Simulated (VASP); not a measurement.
# BAs (F-43m) in VASP: single point with PBEsol

Aim: the single point of BAs with PBEsol.

Program: VASP 6.6.1. These are calculated values, not measurements. Logs are shortened: lines on timing, memory, paths and dates and some standing lists are left out, and cuts for length are marked.

### 1 The cell of the first run

Symmetry: F-43m, No. 216, cubic system. The conventional cell has a = 4.777 Å, b = 4.777 Å, c = 4.777 Å, α = 90.00°, β = 90.00°, γ = 90.00°. B (site symmetry -43m) has 4 As at 2.07 Å within 2.7 Å. As (site symmetry -43m) has 4 B at 2.07 Å within 2.7 Å.

### 2 Single point, PBEsol

Contents of INCAR:

```
SYSTEM = BAs
ALGO = Normal ; EDIFF = 1E-6
ENCUT = 520 ; GGA = PS
ISIF = 2 ; ISMEAR = 0
LASPH = .TRUE. ; LCHARG = .FALSE.
LREAL = .FALSE. ; LUSENCCL = .FALSE.
LWAVE = .FALSE. ; NBANDS = 11
NELM = 100 ; PREC = Accurate
SIGMA = 0.01
```

Contents of KPOINTS:

```
k-points
0
G
  6 6 6
  0 0 0
```

Contents of POSCAR:

```
BAs
1.0
    0.0000000000      2.3885000000      2.3885000000
    2.3885000000      0.0000000000      2.3885000000
    2.3885000000      2.3885000000      0.0000000000
B As
1 1
Direct
    0.0000000000      0.0000000000      0.0000000000
    0.2500000000      0.2500000000      0.2500000000
```

Potentials or basis: VASP PAW PBE potentials, release 64 (B, As).

Run with:

```bash
cat potpaw_PBE.64/B/POTCAR potpaw_PBE.64/As/POTCAR > POTCAR
mpirun -np 1 vasp_std > vasp.out
```

OUTCAR:

```text
SYSTEM = BAs
   EDIFF = 1E-6
   ENCUT = 520
   GGA = PS
   ISIF = 2
   ISMEAR = 0
   LASPH = .TRUE.
   LREAL = .FALSE.
   NELM = 100
   PREC = Accurate

 ion  position               nearest neighbor table
   1  0.000  0.000  0.000-   2 2.07   2 2.07   2 2.07   2 2.07
   2  0.250  0.250  0.250-   1 2.07   1 2.07   1 2.07   1 2.07

  LATTYP: Found a face centered cubic cell.
 ALAT       =     4.7770000000

  Lattice vectors:

 A1 = (   0.0000000000,   2.3885000000,   2.3885000000)
 A2 = (   2.3885000000,   0.0000000000,   2.3885000000)
 A3 = (   2.3885000000,   2.3885000000,   0.0000000000)

Analysis of symmetry for initial positions (statically):
=====================================================================
 Subroutine PRICEL returns:
 Original cell was already a primitive cell.

 Routine SETGRP: Setting up the symmetry group for a
 face centered cubic supercell.

 Subroutine GETGRP returns: Found 24 space group operations
 (whereof 24 operations were pure point group operations)
 out of a pool of 48 trial point group operations.

The static configuration has the point symmetry T_d .

Analysis of symmetry for dynamics (positions and initial velocities):
=====================================================================
 Subroutine PRICEL returns:
 Original cell was already a primitive cell.

 Routine SETGRP: Setting up the symmetry group for a
 face centered cubic supercell.

 Subroutine GETGRP returns: Found 24 space group operations
 (whereof 24 operations were pure point group operations)
 out of a pool of 48 trial point group operations.

The dynamic configuration has the point symmetry T_d .

 Subroutine INISYM returns: Found 24 space group operations
 (whereof 24 operations are pure point group operations),
 and found     1 'primitive' translations

----------------------------------------------------------------------------------------

                                     Primitive cell

  volume of cell :      27.2525

  direct lattice vectors                    reciprocal lattice vectors
     0.000000000  2.388500000  2.388500000    -0.209336404  0.209336404  0.209336404
     2.388500000  0.000000000  2.388500000     0.209336404 -0.209336404  0.209336404
     2.388500000  2.388500000  0.000000000     0.209336404  0.209336404 -0.209336404

  length of vectors
     3.377849094  3.377849094  3.377849094     0.362581287  0.362581287  0.362581287

  position of ions in fractional coordinates (direct lattice)
     0.000000000  0.000000000  0.000000000
     0.250000000  0.250000000  0.250000000

  ion indices of the primitive-cell ions
   primitive index   ion index
                 1           1
                 2           2

----------------------------------------------------------------------------------------

 KPOINTS: k-points

Automatic generation of k-mesh.
 Grid dimensions read from file:
 generate k-points for:    6    6    6

 Generating k-lattice:

  Cartesian coordinates                     Fractional coordinates (reciprocal lattice)
    -0.034889401  0.034889401  0.034889401     0.166666667  0.000000000  0.000000000
     0.034889401 -0.034889401  0.034889401     0.000000000  0.166666667  0.000000000
     0.034889401  0.034889401 -0.034889401     0.000000000  0.000000000  0.166666667

  Length of vectors
     0.060430214  0.060430214  0.060430214

  Shift w.r.t. Gamma in fractional coordinates (k-lattice)
     0.000000000  0.000000000  0.000000000

 Subroutine IBZKPT returns following result:
 ===========================================

 Found     16 irreducible k-points:

 Following reciprocal coordinates:
            Coordinates               Weight
  0.000000  0.000000  0.000000      1.000000
  0.166667  0.000000  0.000000      8.000000
  0.333333  0.000000  0.000000      8.000000
  0.500000  0.000000  0.000000      4.000000
  0.166667  0.166667  0.000000      6.000000
  0.333333  0.166667  0.000000     24.000000
[... 8 lines left out ...]
 -0.333333  0.333333  0.166667     24.000000
 -0.333333  0.500000  0.166667     12.000000
   k-points           NKPTS =     16   k-points in BZ     NKDIM =     16   number of bands    NBANDS=     11
   number of dos      NEDOS =    301   number of ions     NIONS =      2
   total plane-waves  NPLWV =  21952
   dimension x,y,z NGX =    28 NGY =   28 NGZ =   28
   dimension x,y,z NGXF=    56 NGYF=   56 NGZF=   56
   ions per type =               1   1
   NGX,Y,Z   is equivalent  to a cutoff of  13.78, 13.78, 13.78 a.u.
   NGXF,Y,Z  is equivalent  to a cutoff of  27.56, 27.56, 27.56 a.u.
 SYSTEM =  BAs
   PREC   = accura    normal or accurate (medium, high low for compatibility)
   ISTART =      0    job   : 0-new  1-cont  2-samecut
   ICHARG =      2    charge: 1-file 2-atom 10-const
   ISPIN  =      1    spin polarized calculation?
   LNONCOLLINEAR =      F non collinear calculations
   LSORBIT =      F    spin-orbit coupling
   LASPH  =      T    aspherical Exc in radial PAW
   ENCUT  =  520.0 eV  38.22 Ry    6.18 a.u.   6.28  6.28  6.28*2*pi/ulx,y,z
   NELM   =    100;   NELMIN=  2; NELMDL= -5     # of ELM steps
   EDIFF  = 0.1E-05   stopping-criterion for ELM
   LREAL  =      F    real-space projection
   EDIFFG = 0.1E-04   stopping-criterion for IOM
   NSW    =      0    number of steps for IOM
   IBRION =     -1    ionic relax: 0-MD 1-quasi-New 2-CG
   NFREE  =      0    steps in history (QN), initial steepest desc. (CG)
   ISIF   =      2    stress and relaxation
   ISYM   =      2    0-nonsym 1-usesym 2-fastsym
   POTIM  = 0.5000    time-step for ionic-motion
   TEBEG  =    0.0;   TEEND  =   0.0 temperature during run
   PSTRESS=    0.0 pullay stress
   NELECT =       8.0000    total number of electrons
   NUPDOWN=      -1.0000    fix difference up-down
   EMIN   =  10.00;   EMAX   =-10.00  energy-range for DOS
   EFERMI =   0.00;   METHOD = LEGACY
   ISMEAR =     0;   SIGMA  =   0.01  broadening in eV -4-tet -1-fermi 0-gaus
   EFERMI_NEDOS =   21; number of points for ismear=-14 and -15
   IALGO  =     38    algorithm
   IMIX   =      4    mixing-type and parameters
     AMIX     =   0.40;   BMIX     =  1.00
     AMIX_MAG =   1.60;   BMIX_MAG =  1.00
  volume/ion in A,a.u.               =      13.63        91.95
  Fermi-wavevector in a.u.,A,eV,Ry     =   1.088018  2.056057 16.106360  1.183784
  Thomas-Fermi vector in A             =   2.224191
   LORBIT       =      0    0 simple, 1 ext, 2 COOP (PROOUT), +10 PAW based schemes
   GGA     = PS    functional components
   LHFCALC =     F    Hartree Fock is set to
   AEXX    =    0.0000 exact exchange contribution
   IVDW    =     0    specifies the selected vdW correction
   LEPSILON=     F    determine dielectric tensor
   LRPA    =     F    only Hartree local field effects (RPA)
 non-spin polarized calculation
 Gauss-broadening in eV      SIGMA  =   0.01
  energy-cutoff  :      520.00
  volume of cell :       27.25
 maximum number of plane-waves:       754
 NGX is ok and might be reduce to    28
   NGX = 13   NGY = 13   NGZ = 13

 number of electron       8.0000000 magnetization

 Free energy of the ion-electron system (eV)
  ---------------------------------------------------
  ext. energy  EPLUGINS =         0.00000000
  ---------------------------------------------------
  free energy    TOTEN  =       -12.18423511 eV

  energy without entropy =      -12.18423511  energy(sigma->0) =      -12.18423511

 E-fermi :   6.1327     XC(G=0): -10.7284

 val. band max:        6.0504426532   @ k =   0.0000   0.0000   0.0000
 cond. band min:       7.2303351488   @ k =   0.3333   0.3333   0.0000
 fundamental gap:      1.1798924956
 Fermi energy:         6.1327120581

 k-point     1 :       0.0000    0.0000    0.0000
  band No.  band energies     occupation
      1      -9.3888      2.00000
      2       6.0504      2.00000
      3       6.0504      2.00000
      4       6.0504      2.00000
      5       9.2875      0.00000
      6       9.2875      0.00000
      7       9.2875      0.00000
      8      10.7323      0.00000
      9      15.3940      0.00000
     10      18.9770      0.00000
     11      18.9770      0.00000

 k-point     2 :       0.1667    0.0000    0.0000
  band No.  band energies     occupation
      1      -8.9348      2.00000
      2       3.0729      2.00000
      3       5.3626      2.00000
      4       5.3626      2.00000
      5       9.3103      0.00000
      6      10.1793      0.00000
      7      10.1793      0.00000
      8      12.6763      0.00000
      9      16.8394      0.00000
     10      17.2572      0.00000
     11      17.2572      0.00000

 k-point     3 :       0.3333    0.0000    0.0000
  band No.  band energies     occupation
      1      -7.6643      2.00000
      2      -0.7261      2.00000
      3       4.5259      2.00000
      4       4.5259      2.00000
      5       8.8727      0.00000
      6      10.8316      0.00000
      7      10.8316      0.00000
      8      14.6285      0.00000
      9      17.3572      0.00000
     10      17.9980      0.00000
     11      17.9980      0.00000

 k-point     4 :       0.5000    0.0000    0.0000
  band No.  band energies     occupation
      1      -6.5037      2.00000
      2      -2.7848      2.00000
      3       4.2202      2.00000
      4       4.2202      2.00000
      5       8.7030      0.00000
      6      10.7733      0.00000
      7      10.7733      0.00000
      8      14.7529      0.00000
      9      18.6044      0.00000
     10      20.5453      0.00000
     11      20.5453      0.00000
[... 127 lines left out ...]
 k-point    14 :       0.5000    0.3333    0.1667
  band No.  band energies     occupation
      1      -6.5808      2.00000
      2      -0.7131      2.00000
      3       1.1292      2.00000
      4       2.8030      2.00000
      5       9.7647      0.00000
      6      11.1524      0.00000
      7      11.8575      0.00000
      8      15.0648      0.00000
      9      17.4177      0.00000
     10      19.6893      0.00000
     11      22.0287      0.00000

 k-point    15 :      -0.3333    0.3333    0.1667
  band No.  band energies     occupation
      1      -5.5488      2.00000
      2      -2.0128      2.00000
      3       0.5880      2.00000
      4       2.1459      2.00000
      5      10.3066      0.00000
      6      11.2200      0.00000
      7      13.4588      0.00000
      8      14.8785      0.00000
      9      16.2221      0.00000
     10      20.4385      0.00000
     11      22.2318      0.00000

 k-point    16 :      -0.3333    0.5000    0.1667
  band No.  band energies     occupation
      1      -5.0719      2.00000
      2      -2.1501      2.00000
      3       0.8440      2.00000
      4       1.0381      2.00000
      5       9.7460      0.00000
      6       9.9440      0.00000
      7      14.6605      0.00000
      8      14.8672      0.00000
      9      18.3056      0.00000
     10      21.6333      0.00000
     11      21.8041      0.00000

------------------------ aborting loop because EDIFF is reached ----------------------------------------

  FORCE on cell =-STRESS in cart. coord.  units (eV):
  Direction    XX          YY          ZZ          XY          YZ          ZX
  --------------------------------------------------------------------------------------
  -------------------------------------------------------------------------------------
  Total        0.0161224      0.0161224      0.0161224      0.0000000     -0.0000000      0.0000000
  in kB        0.9478412      0.9478412      0.9478412      0.0000000     -0.0000000      0.0000000
  external PRESSURE =       0.9478412 kB  Pullay stress =       0.0000000 kB

 VOLUME and BASIS-vectors are now :
 -----------------------------------------------------------------------------
  energy-cutoff  :      520.00
  volume of cell :       27.25
      direct lattice vectors                 reciprocal lattice vectors
     0.000000000  2.388500000  2.388500000    -0.209336404  0.209336404  0.209336404
     2.388500000  0.000000000  2.388500000     0.209336404 -0.209336404  0.209336404
     2.388500000  2.388500000  0.000000000     0.209336404  0.209336404 -0.209336404

 POSITION                                       TOTAL-FORCE (eV/Angst)
 -----------------------------------------------------------------------------------
      0.00000      0.00000      0.00000         0.000000     -0.000000     -0.000000
      1.19425      1.19425      1.19425        -0.000000      0.000000      0.000000
 -----------------------------------------------------------------------------------
    total drift:                               -0.000000     -0.000000     -0.000000

  FREE ENERGIE OF THE ION-ELECTRON SYSTEM (eV)
  ---------------------------------------------------
  free  energy   TOTEN  =       -12.1842351112 eV

  energy  without entropy=      -12.1842351112  energy(sigma->0) =      -12.18423511
```

Run time: 19 s. Hardware: 1 × NVIDIA H100 80GB with 1 thread of AMD EPYC 7R13 (Zen 3), shared host; peak memory 1.2 GiB.

What came out:

| Property | Result |
| --- | --- |
| Free energy | -12.1842 eV |
| Pressure | 0.1 GPa |
| Band gap on the k mesh | 1.18 eV, indirect (least direct gap 3.24 eV) |

Caveat: the PAW data sets were made with another functional, which shifts forces and pressure a little.
